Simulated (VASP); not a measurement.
# TiRh (P4/mmm) in VASP: further runs

TiRh is run at these levels: r2SCAN; tasks: electric field gradients.

Everything below comes from runs of VASP 6.6.1. Logs are shortened: lines on timing, memory, paths and dates and some standing lists are left out, and cuts for length are marked.

### Step 1. The cell of the first run

It takes space group P4/mmm (No. 123, tetragonal). Conventional cell: a = 2.941 Å, b = 2.941 Å, c = 3.411 Å, α = 90.00°, β = 90.00°, γ = 90.00°. Within 3.5 Å of Ti (site symmetry 4/mmm) lie 8 Rh at 2.69 Å and 6 Ti at 2.94 to 3.41 Å. Rh (site symmetry 4/mmm) has 8 Ti at 2.69 Å and 6 Rh at 2.94 to 3.41 Å within 3.5 Å.

### Step 2. Electric field gradients, r2SCAN

Contents of POSCAR:

```
TiRh
1.0
    2.9406087671      0.0000000000      0.0000000000
    0.0000000000      2.9406087671      0.0000000000
    0.0000000000      0.0000000000      3.4109713700
Ti Rh
1 1
Direct
    0.5000000000      0.5000000000      0.5000000000
    0.0000000000      0.0000000000      0.0000000000
```

Contents of INCAR.step1:

```
SYSTEM = TiRh
  PREC = Accurate
  ENCUT = 520
  ISMEAR = -1
  SIGMA = 0.05
  LREAL = .False.
  LASPH = .True.
  NELM = 60
  NBANDS = 20
  GGA = PE
  ALGO = Normal
  EDIFF = 1E-4
  LWAVE = .True.
  LCHARG = .False.
```

Contents of INCAR.step2:

```
SYSTEM = TiRh
  PREC = Accurate
  ENCUT = 520
  EDIFF = 1E-8
  ISMEAR = -1
  SIGMA = 0.05
  LREAL = .False.
  LASPH = .True.
  NELM = 60
  ALGO = Normal
  ISIF = 2
  LWAVE = .False.
  LCHARG = .False.
  METAGGA = R2SCAN
  LMIXTAU = .True.
  LEFG = .True.
  NBANDS = 20
  ISTART = 1
```

Contents of KPOINTS:

```
regular mesh
0
Gamma
  14 14 12
  0 0 0
```

Potentials or basis: VASP PAW PBE potentials, release 64 (Ti_sv, Rh_pv).

Started as:

```bash
$ cat potpaw_PBE.64/Ti_sv/POTCAR potpaw_PBE.64/Rh_pv/POTCAR > POTCAR
$ cp INCAR.step1 INCAR
$ mpirun -np 1 vasp_std > vasp.out
$ cp INCAR.step2 INCAR
$ mpirun -np 1 vasp_std > vasp.out
```

OUTCAR:

```text
SYSTEM = TiRh
   PREC = Accurate
   ENCUT = 520
   EDIFF = 1E-8
   ISMEAR = -1
   LREAL = .False.
   LASPH = .True.
   NELM = 60
   ISIF = 2
   METAGGA = R2SCAN
   ISTART = 1

 ion  position               nearest neighbor table
   1  0.500  0.500  0.500-   2 2.69   2 2.69   2 2.69   2 2.69   2 2.69   2 2.69   2 2.69   2 2.69

   2  0.000  0.000  0.000-   1 2.69   1 2.69   1 2.69   1 2.69   1 2.69   1 2.69   1 2.69   1 2.69

  LATTYP: Found a simple tetragonal cell.
 ALAT       =     2.9406087671
 C/A-ratio  =     1.1599541592

  Lattice vectors:

 A1 = (   2.9406087671,   0.0000000000,   0.0000000000)
 A2 = (   0.0000000000,   2.9406087671,   0.0000000000)
 A3 = (   0.0000000000,   0.0000000000,   3.4109713700)

Analysis of symmetry for initial positions (statically):
=====================================================================
 Subroutine PRICEL returns:
 Original cell was already a primitive cell.

 Routine SETGRP: Setting up the symmetry group for a
 simple tetragonal supercell.

 Subroutine GETGRP returns: Found 16 space group operations
 (whereof 16 operations were pure point group operations)
 out of a pool of 16 trial point group operations.

The static configuration has the point symmetry D_4h.

Analysis of symmetry for dynamics (positions and initial velocities):
=====================================================================
 Subroutine PRICEL returns:
 Original cell was already a primitive cell.

 Routine SETGRP: Setting up the symmetry group for a
 simple tetragonal supercell.

 Subroutine GETGRP returns: Found 16 space group operations
 (whereof 16 operations were pure point group operations)
 out of a pool of 16 trial point group operations.

The dynamic configuration has the point symmetry D_4h.

 Subroutine INISYM returns: Found 16 space group operations
 (whereof 16 operations are pure point group operations),
 and found     1 'primitive' translations

----------------------------------------------------------------------------------------

                                     Primitive cell

  volume of cell :      29.4953

  direct lattice vectors                    reciprocal lattice vectors
     2.940608767  0.000000000  0.000000000     0.340065639  0.000000000  0.000000000
     0.000000000  2.940608767  0.000000000     0.000000000  0.340065639  0.000000000
     0.000000000  0.000000000  3.410971370     0.000000000  0.000000000  0.293171619

  length of vectors
     2.940608767  2.940608767  3.410971370     0.340065639  0.340065639  0.293171619

  position of ions in fractional coordinates (direct lattice)
     0.500000000  0.500000000  0.500000000
     0.000000000  0.000000000  0.000000000

  ion indices of the primitive-cell ions
   primitive index   ion index
                 1           1
                 2           2

----------------------------------------------------------------------------------------

 KPOINTS: regular mesh

Automatic generation of k-mesh.
 Grid dimensions read from file:
 generate k-points for:   14   14   12

 Generating k-lattice:

  Cartesian coordinates                     Fractional coordinates (reciprocal lattice)
     0.024290403  0.000000000  0.000000000     0.071428571  0.000000000  0.000000000
     0.000000000  0.024290403  0.000000000     0.000000000  0.071428571  0.000000000
     0.000000000  0.000000000  0.024430968     0.000000000  0.000000000  0.083333333

  Length of vectors
     0.024290403  0.024290403  0.024430968

  Shift w.r.t. Gamma in fractional coordinates (k-lattice)
     0.000000000  0.000000000  0.000000000

 Subroutine IBZKPT returns following result:
 ===========================================

 Found    252 irreducible k-points:

 Following reciprocal coordinates:
            Coordinates               Weight
  0.000000  0.000000  0.000000      1.000000
  0.071429  0.000000  0.000000      4.000000
  0.142857  0.000000  0.000000      4.000000
  0.214286  0.000000  0.000000      4.000000
  0.285714  0.000000  0.000000      4.000000
  0.357143  0.000000  0.000000      4.000000
[... 16 lines left out ...]
  0.285714  0.214286  0.000000      8.000000
  0.357143  0.214286  0.000000      8.000000
 [... further k-points ...]
   k-points           NKPTS =    252   k-points in BZ     NKDIM =    252   number of bands    NBANDS=     20
   number of dos      NEDOS =    301   number of ions     NIONS =      2
   total plane-waves  NPLWV =  16128
   dimension x,y,z NGX =    24 NGY =   24 NGZ =   28
   dimension x,y,z NGXF=    48 NGYF=   48 NGZF=   56
   ions per type =               1   1
   NGX,Y,Z   is equivalent  to a cutoff of  13.57, 13.57, 13.65 a.u.
   NGXF,Y,Z  is equivalent  to a cutoff of  27.14, 27.14, 27.29 a.u.
 SYSTEM =  TiRh
   PREC   = accura    normal or accurate (medium, high low for compatibility)
   ISTART =      1    job   : 0-new  1-cont  2-samecut
   ICHARG =      0    charge: 1-file 2-atom 10-const
   ISPIN  =      1    spin polarized calculation?
   LNONCOLLINEAR =      F non collinear calculations
   LSORBIT =      F    spin-orbit coupling
   LASPH  =      T    aspherical Exc in radial PAW
   ENCUT  =  520.0 eV  38.22 Ry    6.18 a.u.   5.47  5.47  6.34*2*pi/ulx,y,z
   NELM   =     60;   NELMIN=  2; NELMDL=  0     # of ELM steps
   EDIFF  = 0.1E-07   stopping-criterion for ELM
   LREAL  =      F    real-space projection
   EDIFFG = 0.1E-06   stopping-criterion for IOM
   NSW    =      0    number of steps for IOM
   IBRION =     -1    ionic relax: 0-MD 1-quasi-New 2-CG
   NFREE  =      0    steps in history (QN), initial steepest desc. (CG)
   ISIF   =      2    stress and relaxation
   ISYM   =      2    0-nonsym 1-usesym 2-fastsym
   POTIM  = 0.5000    time-step for ionic-motion
   TEBEG  =    0.0;   TEEND  =   0.0 temperature during run
   PSTRESS=    0.0 pullay stress
   NELECT =      27.0000    total number of electrons
   NUPDOWN=      -1.0000    fix difference up-down
   EMIN   =  10.00;   EMAX   =-10.00  energy-range for DOS
   EFERMI =   0.00;   METHOD = LEGACY
   ISMEAR =    -1;   SIGMA  =   0.05  broadening in eV -4-tet -1-fermi 0-gaus
   EFERMI_NEDOS =   21; number of points for ismear=-14 and -15
   IALGO  =     38    algorithm
   IMIX   =      4    mixing-type and parameters
     AMIX     =   0.40;   BMIX     =  1.00
     AMIX_MAG =   1.60;   BMIX_MAG =  1.00
  volume/ion in A,a.u.               =      14.75        99.52
  Fermi-wavevector in a.u.,A,eV,Ry     =   1.589566  3.003844 34.378113  2.526720
  Thomas-Fermi vector in A             =   2.688396
   LORBIT       =      0    0 simple, 1 ext, 2 COOP (PROOUT), +10 PAW based schemes
   METAGGA = R2SCAN    functional components
   LHFCALC =     F    Hartree Fock is set to
   AEXX    =    0.0000 exact exchange contribution
   IVDW    =     0    specifies the selected vdW correction
   LEPSILON=     F    determine dielectric tensor
   LRPA    =     F    only Hartree local field effects (RPA)
 non-spin polarized calculation
  energy-cutoff  :      520.00
  volume of cell :       29.50
 maximum number of plane-waves:       821
 NGX is ok and might be reduce to    24
   NGX = 11   NGY = 11   NGZ = 13

 number of electron      27.0000005 magnetization

 Free energy of the ion-electron system (eV)
  ---------------------------------------------------
  ext. energy  EPLUGINS =         0.00000000
  ---------------------------------------------------
  free energy    TOTEN  =       -38.69354220 eV

  energy without entropy =      -38.67134815  energy(sigma->0) =      -38.68244518

 E-fermi :  10.8838     XC(G=0): -14.0401

 val. band max:       10.8824274768   @ k =   0.1429   0.0000   0.3333
 cond. band min:      10.8842939733   @ k =   0.5000   0.1429   0.3333
 fundamental gap:      0.0018664966
 Fermi energy:        10.8838177909

 k-point     1 :       0.0000    0.0000    0.0000
  band No.  band energies     occupation
      1     -48.9746      2.00000
      2     -37.3701      2.00000
      3     -37.3144      2.00000
      4     -37.3144      2.00000
      5     -24.1203      2.00000
      6     -23.9931      2.00000
[... 12 lines left out ...]
     19      17.1146      0.00000
     20      21.7502      0.00000
[... 507 lines left out ...]
 k-point    24 :       0.3571    0.2143    0.0000
  band No.  band energies     occupation
      1     -48.9318      2.00000
      2     -37.4467      2.00000
      3     -37.3690      2.00000
      4     -37.3453      2.00000
      5     -24.2561      2.00000
      6     -24.0988      2.00000
[... 12 lines left out ...]
     19      16.5617      0.00000
     20      22.5619      0.00000

 [... further k-points ...]

------------------------ aborting loop because EDIFF is reached ----------------------------------------

  FORCE on cell =-STRESS in cart. coord.  units (eV):
  Direction    XX          YY          ZZ          XY          YZ          ZX
  --------------------------------------------------------------------------------------
  -------------------------------------------------------------------------------------
  Total        0.1362694      0.1362694     -0.0400980      0.0000000      0.0000000     -0.0000000
  in kB        7.4021243      7.4021243     -2.1781128      0.0000000      0.0000000     -0.0000000
  external PRESSURE =       4.2087120 kB  Pullay stress =       0.0000000 kB

 VOLUME and BASIS-vectors are now :
 -----------------------------------------------------------------------------
  energy-cutoff  :      520.00
  volume of cell :       29.50
      direct lattice vectors                 reciprocal lattice vectors
     2.940608767  0.000000000  0.000000000     0.340065639  0.000000000  0.000000000
     0.000000000  2.940608767  0.000000000     0.000000000  0.340065639  0.000000000
     0.000000000  0.000000000  3.410971370     0.000000000  0.000000000  0.293171619

 POSITION                                       TOTAL-FORCE (eV/Angst)
 -----------------------------------------------------------------------------------
      1.47030      1.47030      1.70549         0.000000      0.000000      0.000000
      0.00000      0.00000      0.00000         0.000000      0.000000      0.000000
 -----------------------------------------------------------------------------------
    total drift:                                0.000000      0.000000     -0.000000

  FREE ENERGIE OF THE ION-ELECTRON SYSTEM (eV)
  ---------------------------------------------------
  free  energy   TOTEN  =       -38.6935422004 eV

  energy  without entropy=      -38.6713481524  energy(sigma->0) =      -38.68244518

 Electric field gradients (V/A^2)
---------------------------------------------------------------------
 ion       V_xx      V_yy      V_zz      V_xy      V_xz      V_yz
---------------------------------------------------------------------
   1       2.162     2.162    -4.323    -0.000     0.000    -0.000
   2     -18.586   -18.586    37.171    -0.000     0.000    -0.000
---------------------------------------------------------------------

 Electric field gradients after diagonalization (V/A^2)
 (convention: |V_zz| > |V_xx| > |V_yy|)
----------------------------------------------------------------------
 ion       V_xx      V_yy      V_zz     asymmetry (V_yy - V_xx)/ V_zz
----------------------------------------------------------------------
   1       2.162     2.162    -4.323       0.000
   2     -18.586   -18.586    37.171       0.000
----------------------------------------------------------------------

           NMR quadrupolar parameters

 Cq : quadrupolar parameter    Cq=e*Q*V_zz/h
 eta: asymmetry parameters     (V_yy - V_xx)/ V_zz
 Q  : nuclear electric quadrupole moment in mb (millibarn)
----------------------------------------------------------------------
 ion       Cq(MHz)       eta       Q (mb)
----------------------------------------------------------------------
   1      -0.010       0.000       1.000
   2       0.090       0.000       1.000
----------------------------------------------------------------------
```

Wall time 4 min (1 thread of Intel Xeon 6975P-C (Granite Rapids), shared host); peak memory 0.27 GiB.

What came out:

* Free energy: -38.6935 eV
* Pressure: 0.4 GPa
* Band gap on the k mesh: zero (an odd number of electrons rules out a gap without spin polarisation)
* Largest electric field gradient by atom: Ti -4.3; Rh +37.2 V/Å²

Electric field gradients, principal values (V/Å²):
| atom | least | middle | greatest (by size) |
| --- | --- | --- | --- |
| 1 Ti | 2.162 | 2.162 | -4.323 |
| 2 Rh | -18.586 | -18.586 | 37.171 |

Caveat: without QUAD_EFG the Cq values of the log hold for a quadrupole moment of 1 mb, not for the nuclei; the PAW data sets were made with another functional, which shifts forces and pressure a little.

[end of part 1 of 2]
